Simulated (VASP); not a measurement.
# Energy against moment in Al2Cu (Khatyrkite), part 2 of 3

What does it cost to change the moment of Al2Cu (Khatyrkite)? The start is a cell from a database of measured crystal structures.

VASP 6.6.1, plane waves and PAW; the level of theory is named at each step.

So far. Step 3 (Fixed spin moment, fixed moment 0): Energy at zero smearing: -23.39854 eV. Step 3 (Fixed spin moment, fixed moment 0): The run ends at a pressure of -0.23 GPa, with forces up to 0.0015 eV/Å.

## (4) Fixed spin moment, fixed moment 0.34

This step: PBE, spin-polarised, total moment fixed; plane waves and PAW (Cu, Al) (VASP 6.6.1).

Contents of INCAR:

```
SYSTEM = Al2Cu
PREC = Accurate
ENCUT = 360
EDIFF = 1E-06
NELM = 150
ISMEAR = 1
SIGMA = 0.1
LREAL = .FALSE.
ALGO = Normal
GGA = PE
NBANDS = 26
ISPIN = 2
MAGMOM = 0.17 0.17 0 0 0 0
LASPH = .TRUE.
LMAXMIX = 4
LORBIT = 11
LWAVE = .FALSE.
LCHARG = .FALSE.
AMIX = 0.2
BMIX = 1E-04
AMIX_MAG = 0.8
BMIX_MAG = 1E-04
NUPDOWN = 0.34
```

Contents of POSCAR:

```
Al2Cu
1.0
   -3.0335000000      3.0335000000      2.4385000000
    3.0335000000     -3.0335000000      2.4385000000
    3.0335000000      3.0335000000     -2.4385000000
Cu Al
2 4
Direct
    0.2500000000      0.2500000000      0.0000000000
    0.7500000000      0.7500000000      0.0000000000
    0.3419000000      0.1581000000      0.5000000000
    0.8419000000      0.3419000000      0.1838000000
    0.6581000000      0.8419000000      0.5000000000
    0.1581000000      0.6581000000      0.8162000000
```

Contents of KPOINTS:

```
Automatic mesh
0
Gamma
7 7 7
0 0 0
```

Potentials, in the order of the species: Cu and Al (PBE family, release 64).

Launch:

```sh
> mpirun -np 1 vasp_std
```

The program printed:

```text
[... set-up lines as in an earlier step ...]
 entering main loop
       N       E                     dE             d eps       ncg     rms          rms(c)
DAV:   1     0.159709239822E+03    0.15971E+03   -0.10504E+04  4168   0.107E+03
DAV:   2    -0.190617709808E+02   -0.17877E+03   -0.16624E+03  4182   0.249E+02
DAV:   3    -0.277767041493E+02   -0.87149E+01   -0.82852E+01  5408   0.741E+01
DAV:   4    -0.280170495715E+02   -0.24035E+00   -0.23913E+00  6106   0.105E+01
DAV:   5    -0.280216018006E+02   -0.45522E-02   -0.45509E-02  5878   0.140E+00    0.215E+01
DAV:   6    -0.251513335176E+02    0.28703E+01   -0.40024E+01  5588   0.156E+02    0.771E+00
DAV:   7    -0.236024811782E+02    0.15489E+01   -0.49491E+00  5858   0.524E+01    0.247E+00
DAV:   8    -0.236516567657E+02   -0.49176E-01   -0.27960E+00  6336   0.385E+01    0.464E+00
DAV:   9    -0.233582108527E+02    0.29345E+00   -0.92249E-01  5728   0.248E+01    0.647E-01
DAV:  10    -0.233594939910E+02   -0.12831E-02   -0.41426E-02  6576   0.312E+00    0.487E-01
DAV:  11    -0.233540702011E+02    0.54238E-02   -0.90857E-03  6436   0.232E+00    0.133E-01
DAV:  12    -0.233537735759E+02    0.29663E-03   -0.14331E-03  6642   0.367E-01    0.527E-02
DAV:  13    -0.233537846136E+02   -0.11038E-04   -0.45654E-04  6080   0.552E-01    0.490E-02
DAV:  14    -0.233537615355E+02    0.23078E-04   -0.69893E-05  6488   0.154E-01    0.303E-02
DAV:  15    -0.233537523814E+02    0.91541E-05   -0.82762E-06  6210   0.651E-02    0.195E-02
DAV:  16    -0.233537461014E+02    0.62801E-05   -0.13324E-05  6334   0.918E-02    0.339E-03
DAV:  17    -0.233537460418E+02    0.59527E-07   -0.88088E-07  2494   0.126E-02
   1 F= -.23353746E+02 E0= -.23353760E+02  d E =0.427439E-04  mag=     0.3400
```

Elapsed: 2 min, on 1 MPI rank of AMD EPYC 7R43, shared host; peak memory 0.21 GiB.

From OUTCAR (step 4):

```text
 Found     40 irreducible k-points:

   NELECT =      34.0000    total number of electrons

 E-fermi :   7.7569

 spin component 1
 k-point     1 :       0.0000    0.0000    0.0000
  band No.  band energies     occupation
    ...
     16       6.7195      1.00000
     17       6.7195      1.00000
     18       7.0639      1.00000
     19       7.5044      1.00000
     20       7.9445      1.00260
     21       9.3147     -0.00000
     22       9.3147     -0.00000
     23       9.5753     -0.00000
     24      13.1311      0.00000
     25      13.1311      0.00000
    ...

 k-point     2 :       0.1429    0.0000    0.0000
  band No.  band energies     occupation
    ...
     15       6.0937      1.00000
     16       6.2491      1.00000
     17       6.7554      1.00000
     18       7.0015      1.00000
     19       7.7262      1.00000
     20       9.1286     -0.00000
     21      10.1394     -0.00000
     22      10.2131      0.00000
     23      11.2255      0.00000
     24      11.6897      0.00000
    ...

 k-point     3 :       0.2857    0.0000    0.0000
  band No.  band energies     occupation
    ...
     14       5.2460      1.00000
     15       5.3200      1.00000
     16       5.6647      1.00000
     17       7.3082      1.00000
     18       8.1225      0.88555
     19       9.0188     -0.00000
     20      10.1736     -0.00000
     21      10.4857      0.00000
     22      12.1280      0.00000
     23      12.1659      0.00000
    ...

 k-point     4 :       0.4286   -0.0000    0.0000
  band No.  band energies     occupation
    ...
     13       4.7955      1.00000
     14       4.9248      1.00000
     15       5.2885      1.00000
     16       5.3782      1.00000
     17       7.8101      1.00000
     18       8.4028     -0.00299
     19      10.8515      0.00000
     20      11.1731      0.00000
     21      11.5446      0.00000
     22      13.0769      0.00000
    ...

  Total       -0.2857980     -0.2857980      0.3539728      0.0000000      0.0000000      0.0000000
  in kB       -5.1015127     -5.1015127      6.3184380      0.0000000      0.0000000      0.0000000
  external PRESSURE =      -1.2948625 kB  Pullay stress =       0.0000000 kB

 POSITION                                       TOTAL-FORCE (eV/Angst)
 -----------------------------------------------------------------------------------
      0.00000      0.00000      1.21925        -0.000000     -0.000000      0.000000
      0.00000      0.00000      3.65775        -0.000000     -0.000000      0.000000
      0.95919      2.07431      0.00000        -0.012454      0.012454      0.000000
     -0.95919      2.07431      2.43850         0.012454      0.012454      0.000000
      2.07431      0.95919      2.43850         0.012454     -0.012454      0.000000
      3.99269      0.95919     -0.00000        -0.012454     -0.012454     -0.000000
 -----------------------------------------------------------------------------------
    total drift:                               -0.000000     -0.000000     -0.000000

  FREE ENERGIE OF THE ION-ELECTRON SYSTEM (eV)
  ---------------------------------------------------
  free  energy   TOTEN  =       -23.3537460418 eV

  energy  without entropy=      -23.3537887857  energy(sigma->0) =      -23.35376029

 total charge
# of ion       s       p       d       tot
------------------------------------------
    1        0.492   0.511   9.116  10.119
    2        0.492   0.511   9.116  10.119
    3        0.421   0.337   0.000   0.758
    4        0.421   0.337   0.000   0.758
    5        0.421   0.337   0.000   0.758
    6        0.421   0.337   0.000   0.758
--------------------------------------------------
tot          2.670   2.369  18.232  23.271

 magnetization (x)
# of ion       s       p       d       tot
------------------------------------------
    1        0.004   0.015   0.017   0.036
    2        0.004   0.015   0.017   0.036
    3        0.005   0.010   0.000   0.015
    4        0.005   0.010   0.000   0.015
    5        0.005   0.010   0.000   0.015
    6        0.005   0.010   0.000   0.015
--------------------------------------------------
tot          0.029   0.069   0.035   0.133

[... 9 parts as in an earlier step ...]

[... 9 further parts left out ...]
```

This step gave:

```
free energy (TOTEN)                               : -23.35 eV
moment of the cell, from the last line of the log : 0.34 μB
```

Spin moment in the PAW sphere by atom:

| atom | spin moment in the PAW sphere (μB) |
| --- | --- |
| Cu1 | 0.0360 |
| Cu2 | 0.0360 |
| Al3 | 0.0150 |
| Al4 | 0.0150 |
| Al5 | 0.0150 |
| Al6 | 0.0150 |

Energy at zero smearing: -23.35376 eV.

The run ends at a pressure of -0.13 GPa, with forces up to 0.018 eV/Å.

## (5) Fixed spin moment, fixed moment 0.69

Changes to INCAR since step 4:

```diff
@@ -12,3 +12,3 @@
 ISPIN = 2
-MAGMOM = 0.17 0.17 0 0 0 0
+MAGMOM = 0.34 0.34 0 0 0 0
 LASPH = .TRUE.
@@ -22,2 +22,2 @@
 BMIX_MAG = 1E-04
-NUPDOWN = 0.34
+NUPDOWN = 0.69
```

POSCAR is that of step 4.

KPOINTS is that of step 4.

Launch:

```sh
> mpirun -np 1 vasp_std
```

The program printed:

```text
[... set-up lines as in an earlier step ...]
 entering main loop
       N       E                     dE             d eps       ncg     rms          rms(c)
DAV:   1     0.159721935863E+03    0.15972E+03   -0.10503E+04  4168   0.107E+03
DAV:   2    -0.189736821289E+02   -0.17870E+03   -0.16620E+03  4188   0.249E+02
DAV:   3    -0.277237524066E+02   -0.87501E+01   -0.82984E+01  5402   0.742E+01
DAV:   4    -0.279673472838E+02   -0.24359E+00   -0.24248E+00  6146   0.106E+01
[...]
DAV:  15    -0.232688352897E+02    0.16430E-04   -0.22584E-05  6288   0.123E-01    0.151E-02
DAV:  16    -0.232688323376E+02    0.29521E-05   -0.73888E-06  6376   0.507E-02    0.464E-03
DAV:  17    -0.232688321968E+02    0.14088E-06   -0.88567E-07  2556   0.223E-02
   1 F= -.23268832E+02 E0= -.23268113E+02  d E =-.215653E-02  mag=     0.6900
```

Run time: 2.1 min. Hardware: 1 MPI rank; peak memory 0.21 GiB.

OUTCAR, selected parts (step 5):

```text
  Total       -0.0498400     -0.0498400     -0.2044570      0.0000000      0.0000000      0.0000000
  in kB       -0.8896469     -0.8896469     -3.6495716      0.0000000      0.0000000      0.0000000
  external PRESSURE =      -1.8096218 kB  Pullay stress =       0.0000000 kB

 POSITION                                       TOTAL-FORCE (eV/Angst)
 -----------------------------------------------------------------------------------
      0.00000      0.00000      1.21925         0.000000     -0.000000      0.000000
      0.00000      0.00000      3.65775         0.000000     -0.000000      0.000000
      0.95919      2.07431      0.00000        -0.000059      0.000059     -0.000000
     -0.95919      2.07431      2.43850         0.000059      0.000059     -0.000000
      2.07431      0.95919      2.43850         0.000059     -0.000059     -0.000000
      3.99269      0.95919     -0.00000        -0.000059     -0.000059      0.000000
 -----------------------------------------------------------------------------------
    total drift:                               -0.000000     -0.000000     -0.000000

  FREE ENERGIE OF THE ION-ELECTRON SYSTEM (eV)
  ---------------------------------------------------
  free  energy   TOTEN  =       -23.2688321968 eV

  energy  without entropy=      -23.2666756708  energy(sigma->0) =      -23.26811335

 magnetization (x)
# of ion       s       p       d       tot
------------------------------------------
    1        0.006   0.027   0.033   0.067
    2        0.006   0.027   0.033   0.067
    3        0.013   0.021   0.000   0.034
    4        0.013   0.021   0.000   0.034
    5        0.013   0.021   0.000   0.034
    6        0.013   0.021   0.000   0.034
--------------------------------------------------
tot          0.063   0.139   0.067   0.269

[... 2 parts as in an earlier step ...]

[... 1 further part left out ...]
[key lines of the parts left out:]
E-fermi :   7.7005
```

Energy at zero smearing: -23.26811 eV.

The run ends at a pressure of -0.18 GPa.

## (6) Fixed spin moment, fixed moment 1.03

Changes to INCAR since step 5:

```diff
@@ -12,3 +12,3 @@
 ISPIN = 2
-MAGMOM = 0.34 0.34 0 0 0 0
+MAGMOM = 0.52 0.52 0 0 0 0
 LASPH = .TRUE.
@@ -22,2 +22,2 @@
 BMIX_MAG = 1E-04
-NUPDOWN = 0.69
+NUPDOWN = 1.03
```

POSCAR is that of step 5.

KPOINTS is that of step 5.

Launch:

```sh
> mpirun -np 1 vasp_std
```

The program printed:

```text
[... set-up lines as in an earlier step ...]
 entering main loop
       N       E                     dE             d eps       ncg     rms          rms(c)
DAV:   1     0.159741843838E+03    0.15974E+03   -0.10502E+04  4168   0.107E+03
DAV:   2    -0.188520108688E+02   -0.17859E+03   -0.16615E+03  4190   0.249E+02
DAV:   3    -0.276248031004E+02   -0.87728E+01   -0.82960E+01  5386   0.742E+01
DAV:   4    -0.278689979925E+02   -0.24419E+00   -0.24322E+00  6122   0.106E+01
[...]
DAV:  15    -0.231631863695E+02    0.80872E-05   -0.64375E-06  4928   0.622E-02    0.193E-02
DAV:  16    -0.231631783718E+02    0.79977E-05   -0.15621E-05  6406   0.976E-02    0.470E-03
DAV:  17    -0.231631781872E+02    0.18454E-06   -0.11953E-06  2554   0.154E-02
   1 F= -.23163178E+02 E0= -.23163124E+02  d E =-.161662E-03  mag=     1.0300
```

The job ended after 2.2 min (1 MPI rank; peak memory 0.21 GiB).

OUTCAR, selected parts (step 6):

```text
  Total        0.1876846      0.1876846     -0.6136940      0.0000000      0.0000000      0.0000000
  in kB        3.3501819      3.3501819    -10.9544779      0.0000000      0.0000000      0.0000000
  external PRESSURE =      -1.4180380 kB  Pullay stress =       0.0000000 kB

 POSITION                                       TOTAL-FORCE (eV/Angst)
 -----------------------------------------------------------------------------------
      0.00000      0.00000      1.21925        -0.000000      0.000000     -0.000000
      0.00000      0.00000      3.65775        -0.000000      0.000000     -0.000000
      0.95919      2.07431      0.00000         0.047519     -0.047519     -0.000000
     -0.95919      2.07431      2.43850        -0.047519     -0.047519     -0.000000
      2.07431      0.95919      2.43850        -0.047519      0.047519     -0.000000
      3.99269      0.95919     -0.00000         0.047519      0.047519      0.000000
 -----------------------------------------------------------------------------------
    total drift:                               -0.000000     -0.000000     -0.000000

  FREE ENERGIE OF THE ION-ELECTRON SYSTEM (eV)
  ---------------------------------------------------
  free  energy   TOTEN  =       -23.1631781872 eV

  energy  without entropy=      -23.1630165251  energy(sigma->0) =      -23.16312430

 magnetization (x)
# of ion       s       p       d       tot
------------------------------------------
    1        0.009   0.037   0.052   0.098
    2        0.009   0.037   0.052   0.098
    3        0.020   0.032   0.000   0.052
    4        0.020   0.032   0.000   0.052
    5        0.020   0.032   0.000   0.052
    6        0.020   0.032   0.000   0.052
--------------------------------------------------
tot          0.097   0.201   0.105   0.403

[... 2 parts as in an earlier step ...]

[... 1 further part left out ...]
[key lines of the parts left out:]
E-fermi :   7.6131
```

Energy at zero smearing: -23.16312 eV.

The run ends at a pressure of -0.14 GPa, with forces up to 0.067 eV/Å.

## (7) Fixed spin moment, fixed moment 1.37

Changes to INCAR since step 6:

```diff
@@ -12,3 +12,3 @@
 ISPIN = 2
-MAGMOM = 0.52 0.52 0 0 0 0
+MAGMOM = 0.69 0.69 0 0 0 0
 LASPH = .TRUE.
@@ -22,2 +22,2 @@
 BMIX_MAG = 1E-04
-NUPDOWN = 1.03
+NUPDOWN = 1.37
```

POSCAR is that of step 6.

KPOINTS is that of step 6.

Launch:

```sh
> mpirun -np 1 vasp_std
```

The program printed:

```text
[... set-up lines as in an earlier step ...]
 entering main loop
       N       E                     dE             d eps       ncg     rms          rms(c)
DAV:   1     0.159783952206E+03    0.15978E+03   -0.10501E+04  4168   0.107E+03
DAV:   2    -0.186765188288E+02   -0.17846E+03   -0.16612E+03  4190   0.249E+02
DAV:   3    -0.274729957325E+02   -0.87965E+01   -0.83133E+01  5378   0.742E+01
DAV:   4    -0.277185762719E+02   -0.24558E+00   -0.24459E+00  6114   0.106E+01
[...]
DAV:  15    -0.230185601567E+02   -0.59306E-05   -0.72718E-06  5784   0.635E-02    0.116E-02
DAV:  16    -0.230185574010E+02    0.27557E-05   -0.10765E-05  6330   0.848E-02    0.325E-03
DAV:  17    -0.230185574477E+02   -0.46687E-07   -0.78833E-07  2494   0.898E-03
   1 F= -.23018557E+02 E0= -.23018173E+02  d E =-.115399E-02  mag=     1.3700
```

Run time: 2.5 min. Hardware: 1 MPI rank; peak memory 0.21 GiB.

From OUTCAR (step 7):

```text
  Total        0.1405408      0.1405408     -0.1669900      0.0000000      0.0000000      0.0000000
  in kB        2.5086619      2.5086619     -2.9807834      0.0000000      0.0000000      0.0000000
  external PRESSURE =       0.6788468 kB  Pullay stress =       0.0000000 kB

 POSITION                                       TOTAL-FORCE (eV/Angst)
 -----------------------------------------------------------------------------------
      0.00000      0.00000      1.21925        -0.000000      0.000000      0.000000
      0.00000      0.00000      3.65775        -0.000000      0.000000      0.000000
      0.95919      2.07431      0.00000         0.048110     -0.048110      0.000000
     -0.95919      2.07431      2.43850        -0.048110     -0.048110     -0.000000
      2.07431      0.95919      2.43850        -0.048110      0.048110      0.000000
      3.99269      0.95919     -0.00000         0.048110      0.048110      0.000000
 -----------------------------------------------------------------------------------
    total drift:                               -0.000000     -0.000000     -0.000000

  FREE ENERGIE OF THE ION-ELECTRON SYSTEM (eV)
  ---------------------------------------------------
  free  energy   TOTEN  =       -23.0185574477 eV

  energy  without entropy=      -23.0174034538  energy(sigma->0) =      -23.01817278

 magnetization (x)
# of ion       s       p       d       tot
------------------------------------------
    1        0.013   0.047   0.072   0.132
    2        0.013   0.047   0.072   0.132
    3        0.025   0.043   0.000   0.068
    4        0.025   0.043   0.000   0.068
    5        0.025   0.043   0.000   0.068
    6        0.025   0.043   0.000   0.068
--------------------------------------------------
tot          0.125   0.267   0.144   0.536

[... 2 parts as in an earlier step ...]

[... 1 further part left out ...]
[key lines of the parts left out:]
E-fermi :   7.4621
```

Spin moment in the PAW sphere by atom:

| atom | spin moment in the PAW sphere (μB) |
| --- | --- |
| Cu1 | 0.132 |
| Cu2 | 0.132 |
| Al3 | 0.068 |
| Al4 | 0.068 |
| Al5 | 0.068 |
| Al6 | 0.068 |

Energy at zero smearing: -23.01817 eV.

The run ends at a pressure of 0.07 GPa, with forces up to 0.068 eV/Å.

## (8) Fixed spin moment, fixed moment 1.71

Changes to INCAR since step 7:

```diff
@@ -12,3 +12,3 @@
 ISPIN = 2
-MAGMOM = 0.69 0.69 0 0 0 0
+MAGMOM = 0.86 0.86 0 0 0 0
 LASPH = .TRUE.
@@ -22,2 +22,2 @@
 BMIX_MAG = 1E-04
-NUPDOWN = 1.37
+NUPDOWN = 1.71
```

POSCAR is that of step 7.

KPOINTS is that of step 7.

Launch:

```sh
> mpirun -np 1 vasp_std
```

The program printed:

```text
[... set-up lines as in an earlier step ...]
 entering main loop
       N       E                     dE             d eps       ncg     rms          rms(c)
DAV:   1     0.159864730775E+03    0.15986E+03   -0.10500E+04  4168   0.107E+03
DAV:   2    -0.184430793324E+02   -0.17831E+03   -0.16605E+03  4188   0.249E+02
DAV:   3    -0.272794277814E+02   -0.88363E+01   -0.83533E+01  5412   0.742E+01
DAV:   4    -0.275229914772E+02   -0.24356E+00   -0.24246E+00  6130   0.106E+01
[...]
DAV:  14    -0.228345251598E+02    0.43448E-04   -0.90873E-05  6438   0.247E-01    0.265E-02
DAV:  15    -0.228345298986E+02   -0.47388E-05   -0.36318E-05  6598   0.119E-01    0.811E-03
DAV:  16    -0.228345289246E+02    0.97402E-06   -0.17220E-06  2860   0.295E-02
   1 F= -.22834529E+02 E0= -.22834287E+02  d E =-.725205E-03  mag=     1.7100
```

The job ended after 2.4 min (1 MPI rank; peak memory 0.21 GiB).

Parts of OUTCAR (step 8):

```text
  Total        0.2422842      0.2422842      0.2971784      0.0000000     -0.0000000      0.0000000
  in kB        4.3247887      4.3247887      5.3046549      0.0000000     -0.0000000      0.0000000
  external PRESSURE =       4.6514108 kB  Pullay stress =       0.0000000 kB

 POSITION                                       TOTAL-FORCE (eV/Angst)
 -----------------------------------------------------------------------------------
      0.00000      0.00000      1.21925        -0.000000      0.000000      0.000000
      0.00000      0.00000      3.65775        -0.000000      0.000000      0.000000
      0.95919      2.07431      0.00000         0.044397     -0.044397     -0.000000
     -0.95919      2.07431      2.43850        -0.044397     -0.044397     -0.000000
      2.07431      0.95919      2.43850        -0.044397      0.044397      0.000000
      3.99269      0.95919     -0.00000         0.044397      0.044397      0.000000
 -----------------------------------------------------------------------------------
    total drift:                               -0.000000     -0.000000     -0.000000

  FREE ENERGIE OF THE ION-ELECTRON SYSTEM (eV)
  ---------------------------------------------------
  free  energy   TOTEN  =       -22.8345289246 eV

  energy  without entropy=      -22.8338037191  energy(sigma->0) =      -22.83428719

 magnetization (x)
# of ion       s       p       d       tot
------------------------------------------
    1        0.016   0.057   0.088   0.161
    2        0.016   0.057   0.088   0.161
    3        0.031   0.055   0.000   0.085
    4        0.031   0.055   0.000   0.085
    5        0.031   0.055   0.000   0.085
    6        0.031   0.055   0.000   0.085
--------------------------------------------------
tot          0.153   0.333   0.176   0.663

[... 2 parts as in an earlier step ...]

[... 1 further part left out ...]
[key lines of the parts left out:]
E-fermi :   7.3718
```

Energy at zero smearing: -22.83429 eV.

The run ends at a pressure of 0.47 GPa, with forces up to 0.063 eV/Å.

(Continued in part 3 of 3.)

[Lines on the potential files, build, host, timing and source positions are cut from VASP's logs without a mark.]

[Logs are printed without paths, hosts, clocks, repeated set-up lines and the standing remarks that a program may print on its own settings, such as how far it seeks lower states.]

[Hosts, paths, dates, database ids (printed as entryN), source tags and the programs' standing remarks are cut or masked in the printed files.]

[Runs that stopped without an error message from VASP are left out.]

[In band tables of VASP the shares of atoms and orbitals are scaled to a sum of 1 inside the atoms' spheres.]
